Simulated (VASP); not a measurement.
# LiZn15HO16 (a cell with a defect) in VASP: notebook, part 2 of 3

VASP 6.6.1. Earlier steps stand in the parts before.

## (4) Single point, HSE06

POSCAR

```
LiZn15HO16
1.0
    6.5590399500      0.0000000000      0.0000000000
   -3.2795199700      5.6802952200      0.0000000000
    0.0000000000      0.0000000000     10.5865021000
Zn O Li H
15 16 1 1
Direct
    0.1617723820      0.3251757480      0.2523606060
    0.3363114240      0.1686181030      0.0029881800
    0.1571209940      0.3158017700      0.7574810870
    0.3260706570      0.1636354450      0.4970468750
    0.1616981570      0.8377273580      0.2522667960
    0.3325859850      0.6667869230      0.0086281770
    0.1572219450      0.8420912200      0.7573269770
    0.6659469190      0.3335153840      0.2558104600
    0.8307045970      0.1686260270      0.0030124880
    0.6659022150      0.3334260760      0.7482656130
    0.8358486290      0.1636116040      0.4970652690
    0.6742868840      0.8376585510      0.2523657420
    0.8307218320      0.6630783180      0.0029432300
    0.6833908320      0.8421566800      0.7573898470
    0.8357871100      0.6733194660      0.4970337070
    0.3353361140      0.1682446040      0.1880286660
    0.1653115560      0.3323550430      0.4370272720
    0.3303916190      0.1656349140      0.6896170800
    0.1662305140      0.3340526270      0.9428138160
    0.3325650090      0.6668494280      0.1966371690
    0.1651625830      0.8342458320      0.4368968740
    0.3325850750      0.6666196200      0.7098197380
    0.1662380320      0.8331003070      0.9427329550
    0.8312193970      0.1682052440      0.1880359900
    0.6659009840      0.3334949720      0.4422250710
    0.8336856410      0.1656775440      0.6896483260
    0.6659163880      0.3334480930      0.9358588380
    0.8311575180      0.6640546750      0.1879838000
    0.6671634170      0.8341647860      0.4369837440
    0.8336913090      0.6689617730      0.6896059500
    0.6652655450      0.8331374450      0.9427511940
    0.3324862180      0.6670547280      0.4244489430
    0.3325129890      0.6659975210      0.6057340690
```

INCAR.step1

```
PREC     = Accurate       # precision mode
ENCUT    = 520            # plane-wave cutoff, eV
EDIFF    = 1E-5           # SCF threshold, eV
ISMEAR   = -1             # smearing method
SIGMA    = 0.01           # smearing width, eV
LREAL    = Auto         
LASPH    = True           # aspherical terms in the spheres
NELM     = 60             # most SCF steps
ALGO     = Normal         # electronic algorithm
ISIF     = 2              # what is computed and relaxed
LWAVE    = True           # write WAVECAR
LCHARG   = False          # write CHGCAR
GGA      = PE             # functional
NBANDS   = 162            # bands
LUSENCCL = False
```

INCAR.step2

```
PREC     = Accurate       # precision mode
ENCUT    = 520            # plane-wave cutoff, eV
EDIFF    = 1E-7           # SCF threshold, eV
ISMEAR   = -1             # smearing method
SIGMA    = 0.01           # smearing width, eV
LREAL    = Auto         
LASPH    = True           # aspherical terms in the spheres
NELM     = 60             # most SCF steps
ALGO     = Normal         # electronic algorithm
ISIF     = 2              # what is computed and relaxed
LWAVE    = False          # write WAVECAR
LCHARG   = False          # write CHGCAR
GGA      = PE             # functional
LHFCALC  = True           # exact exchange
HFSCREEN = 0.2079         # screening, 1/A
PRECFOCK = Fast         
ISTART   = 1            
NBANDS   = 162            # bands
LUSENCCL = False
```

KPOINTS

```
Automatic mesh
0
Gamma
  1 1 1
```

Potentials or basis: VASP PAW PBE potentials, release 64 (Zn, O, Li_sv, H).

Launch:

```sh
> cat potpaw_PBE.64/Zn/POTCAR potpaw_PBE.64/O/POTCAR potpaw_PBE.64/Li_sv/POTCAR potpaw_PBE.64/H/POTCAR > POTCAR
> cp INCAR.step1 INCAR
> mpirun -np 1 vasp_gam > vasp.out
> cp INCAR.step2 INCAR
> mpirun -np 1 vasp_gam > vasp.out
```

OUTCAR:

```text
PREC = Accurate
   ENCUT = 520
   EDIFF = 1E-7
   ISMEAR = -1
   LREAL = Auto
   LASPH = True
   NELM = 60
   ISIF = 2
   GGA = PE
   LHFCALC = True
   HFSCREEN = 0.2079
   PRECFOCK = Fast
   ISTART = 1

 ion  position               nearest neighbor table
   1  0.162  0.325  0.252-  17 1.96  16 2.00  24 2.00  20 2.03  32 2.66
   2  0.336  0.169  0.003-  16 1.96  27 2.00  19 2.01  23 2.01
   3  0.157  0.316  0.757-  19 1.96  26 1.97  18 1.97  22 2.06
   4  0.326  0.164  0.497-  21 1.98  17 1.98  25 2.02  18 2.04
   5  0.162  0.838  0.252-  21 1.95  16 2.00  28 2.00  20 2.03  32 2.66
   6  0.333  0.667  0.009-  20 1.99  23 2.01  31 2.01  19 2.01
   7  0.157  0.842  0.757-  23 1.97  30 1.97  18 1.97  22 2.06
   8  0.666  0.334  0.256-  25 1.97  28 2.01  24 2.01  16 2.01
   9  0.831  0.169  0.003-  24 1.96  27 2.00  19 2.01  31 2.01
  10  0.666  0.333  0.748-  27 1.99  18 2.00  26 2.00  30 2.00
  11  0.836  0.164  0.497-  17 1.98  29 1.98  25 2.02  26 2.04
  12  0.674  0.838  0.252-  29 1.95  28 2.00  24 2.00  20 2.03  32 2.66
  13  0.831  0.663  0.003-  28 1.96  27 2.00  31 2.01  23 2.01
  14  0.683  0.842  0.757-  31 1.97  26 1.97  30 1.97  22 2.06
  15  0.836  0.673  0.497-  21 1.98  29 1.98  25 2.02  30 2.04
  16  0.335  0.168  0.188-   2 1.96   5 2.00   1 2.00   8 2.01
  17  0.165  0.332  0.437-  32 1.91   1 1.96  11 1.98   4 1.98
  18  0.330  0.166  0.690-   7 1.97   3 1.97  10 2.00   4 2.04
[... 11 lines left out ...]
  30  0.834  0.669  0.690-   7 1.97  14 1.97  10 2.00  15 2.04
  31  0.665  0.833  0.943-  14 1.97  13 2.01   9 2.01   6 2.01
  32  0.332  0.667  0.424-  21 1.90  29 1.91  17 1.91   5 2.66  12 2.66   1 2.66
  33  0.333  0.666  0.606-  22 1.10

  LATTYP: Found a hexagonal cell.
 ALAT       =     6.5590399500
 C/A-ratio  =     1.6140322640

  Lattice vectors:

 A1 = (   6.5590399500,   0.0000000000,   0.0000000000)
 A2 = (  -3.2795199700,   5.6802952200,   0.0000000000)
 A3 = (   0.0000000000,   0.0000000000,  10.5865021000)

[... 194 lines left out ...]
   NKREDY  =     1    reduce k-point grid by
   NKREDZ  =     1    reduce k-point grid by
   AEXX    =    0.2500 exact exchange contribution
   HFSCREEN=    0.2079 screening length (either q_TF or 0.3 A-1)
   HFSCREENC=   0.2079 screening length for correlation (either q_TF or 0.3 A-1)
   ENCUTFOCK=  -1.0 apply spherical cutoff to Coloumb kernel
   IVDW    =     0    specifies the selected vdW correction
   LEPSILON=     F    determine dielectric tensor
   LRPA    =     F    only Hartree local field effects (RPA)
 non-spin polarized calculation
  energy-cutoff  :      520.00
  volume of cell :      394.42
 maximum number of plane-waves:      5306
 NGX is ok and might be reduce to    50
  NGX = 28; NGY = 28; NGZ = 42

 number of electron     280.0000023 magnetization

 Free energy of the ion-electron system (eV)
  ---------------------------------------------------
  ext. energy  EPLUGINS =         0.00000000
  ---------------------------------------------------
  free energy    TOTEN  =      -183.11625505 eV

  energy without entropy =     -183.11625505  energy(sigma->0) =     -183.11625505

 E-fermi :   0.1799     XC(G=0):  -8.6345

 val. band max:       -0.2274283302   @ k =   0.0000   0.0000   0.0000
 cond. band min:       2.2993058324   @ k =   0.0000   0.0000   0.0000
 fundamental gap:      2.5267341626
 Fermi energy:         0.1798678194

 k-point     1 :       0.0000    0.0000    0.0000
  band No.  band energies     occupation
      1     -45.9122      2.00000
      2     -20.7511      2.00000
      3     -19.3712      2.00000
      4     -19.0662      2.00000
      5     -18.9466      2.00000
      6     -18.8214      2.00000
[... 144 lines left out ...]
    151       7.5244      0.00000
    152       7.5255      0.00000
 [bands above 152 left out]

------------------------ aborting loop because EDIFF is reached ----------------------------------------

  FORCE on cell =-STRESS in cart. coord.  units (eV):
  Direction    XX          YY          ZZ          XY          YZ          ZX
  --------------------------------------------------------------------------------------
  -------------------------------------------------------------------------------------
  Total       -0.3860972     -0.3992738    -12.5770046     -0.0112264     -0.0404202      0.0152867
  in kB       -1.5683521     -1.6218762    -51.0886151     -0.0456025     -0.1641894      0.0620957
  external PRESSURE =     -18.0929478 kB  Pullay stress =       0.0000000 kB

 VOLUME and BASIS-vectors are now :
 -----------------------------------------------------------------------------
  energy-cutoff  :      520.00
  volume of cell :      394.42
      direct lattice vectors                 reciprocal lattice vectors
     6.559039950  0.000000000  0.000000000     0.152461337  0.088023594 -0.000000000
    -3.279519970  5.680295220  0.000000000     0.000000000  0.176047188  0.000000000
     0.000000000  0.000000000 10.586502100     0.000000000 -0.000000000  0.094459907

 POSITION                                       TOTAL-FORCE (eV/Angst)
 -----------------------------------------------------------------------------------
     -0.00535      1.84709      2.67162        -0.001061      0.007158     -0.036928
      1.65289      0.95780      0.03163        -0.000680     -0.000365     -0.030378
     -0.00512      1.79385      8.01908         0.000619      0.060742     -0.051246
      1.60206      0.92950      5.26199         0.018408      0.009004      0.061352
     -1.68676      4.75854      2.67062         0.006852     -0.005231     -0.036120
     -0.00530      3.78755      0.09134         0.000537     -0.000874     -0.025931
[... 25 lines left out ...]
     -0.00683      3.78907      4.49343         0.007529     -0.001930     -0.191899
     -0.00319      3.78306      6.41260        -0.004873      0.013146      4.651686
 -----------------------------------------------------------------------------------
    total drift:                               -0.003404     -0.001430      0.007375

  FREE ENERGIE OF THE ION-ELECTRON SYSTEM (eV)
  ---------------------------------------------------
  free  energy   TOTEN  =      -183.1162550540 eV

  energy  without entropy=     -183.1162550540  energy(sigma->0) =     -183.11625505
```

OUTCAR.step1:

```text
PREC = Accurate
   ENCUT = 520
   EDIFF = 1E-5
   ISMEAR = -1
   LREAL = Auto
[... 450 lines left out ...]
     -1.68676      4.75854      2.67062        -0.022673      0.011671     -0.041738
     -0.00530      3.78755      0.09134         0.000603     -0.000821      0.014765
[... 25 lines left out ...]
     -0.00683      3.78907      4.49343         0.006768     -0.001744     -0.210197
     -0.00319      3.78306      6.41260        -0.004022      0.011129      4.002965
 -----------------------------------------------------------------------------------
    total drift:                               -0.003897     -0.000924     -0.017977

  FREE ENERGIE OF THE ION-ELECTRON SYSTEM (eV)
  ---------------------------------------------------
  free  energy   TOTEN  =      -142.1309933928 eV

  energy  without entropy=     -142.1309933928  energy(sigma->0) =     -142.13099339
```

Wall time 11 min (1 × NVIDIA H100 80GB with 1 thread of Intel Xeon Platinum 8481C at 2.70GHz (Sapphire Rapids), shared host); peak memory 1.4 GiB.

What came out:

```
Free energy            : -183.1163 eV
Largest force          : 4.652 eV/Å
Band gap on the k mesh : 2.53 eV
```

Forces on the atoms (eV/Å):
```
Zn  -0.001  0.007 -0.037
Zn  -0.001  0.000 -0.030
Zn   0.001  0.061 -0.051
Zn   0.018  0.009  0.061
Zn   0.007 -0.005 -0.036
Zn   0.001 -0.001 -0.026
Zn   0.052 -0.029 -0.048
Zn   0.000 -0.001  0.001
Zn   0.001  0.000 -0.030
Zn   0.002  0.000 -0.021
Zn  -0.018  0.009  0.062
Zn  -0.006 -0.003 -0.041
Zn   0.000  0.001 -0.029
Zn  -0.051 -0.030 -0.051
Zn   0.000 -0.020  0.062
O    0.004  0.004  0.024
O   -0.003  0.108  0.041
O    0.019  0.012 -0.054
O   -0.002  0.003  0.036
O    0.001  0.001  0.020
O    0.090 -0.052  0.041
O    0.005 -0.015 -4.414
O    0.002 -0.001  0.034
O   -0.001  0.000  0.026
O    0.001  0.000  0.006
O   -0.023  0.011 -0.054
O   -0.002 -0.001  0.006
O    0.001 -0.003  0.024
O   -0.093 -0.053  0.041
O   -0.003 -0.024 -0.055
O   -0.002 -0.001  0.035
Li   0.008 -0.002 -0.192
H   -0.005  0.013  4.652
```

Caveat: the k points lie up to 1.11 Å⁻¹ apart; the cutoff is under 1.25 times the usual one of these potentials, so pressure, stress and relaxed cells hold a basis-set (Pulay) error; the PAW data sets were made with another functional, which shifts forces and pressure a little.

(Continued in part 3 of 3.)
